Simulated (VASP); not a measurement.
# Sn (diamond): computed properties

All values below come from PBE GGA, VASP's PBE PAW potentials (set 64) (plane waves; VASP 6.6.1).

```
Quantity                                                                                               Result
----------------------------------  -------------------------------------------------------------------------
space group                                                                                       Fd-3m (227)
cell                                a = 6.652 Å, b = 6.652 Å, c = 6.652 Å, α = 90.00°, β = 90.00°, γ = 90.00°
volume per atom                                                                                 36.80 Å³/atom
band gap (over mesh and band path)                                   none (metal, semimetal or under 0.01 eV)
band gap with spin-orbit coupling                                                             none (metallic)
density                                                                                            5.36 g/cm³
```

```
CELL_PARAMETERS angstrom
      0.00000     3.32622     3.32622
      3.32622     0.00000     3.32622
      3.32622     3.32622     0.00000
ATOMIC_POSITIONS crystal
  Sn 0.00000 0.00000 0.00000
  Sn 0.25000 0.25000 0.25000
```

Measured: a 6.477 Å at 0 K (computed value off by +2.7 %), as given by Daniel Mejia-Rodriguez et al., Physical Review B (2018), arXiv:1807.09216 [static lattice: zero-point anharmonic expansion removed]. Unless said otherwise, spin-orbit coupling is left out, though it shifts the bands of the heavy elements here.

The compound is Sn in the diamond structure, grey tin, stable below 13 °C. It was relaxed first, which changed the volume by +8 %. Symmetry was kept, so distortions that lower it aren't found.
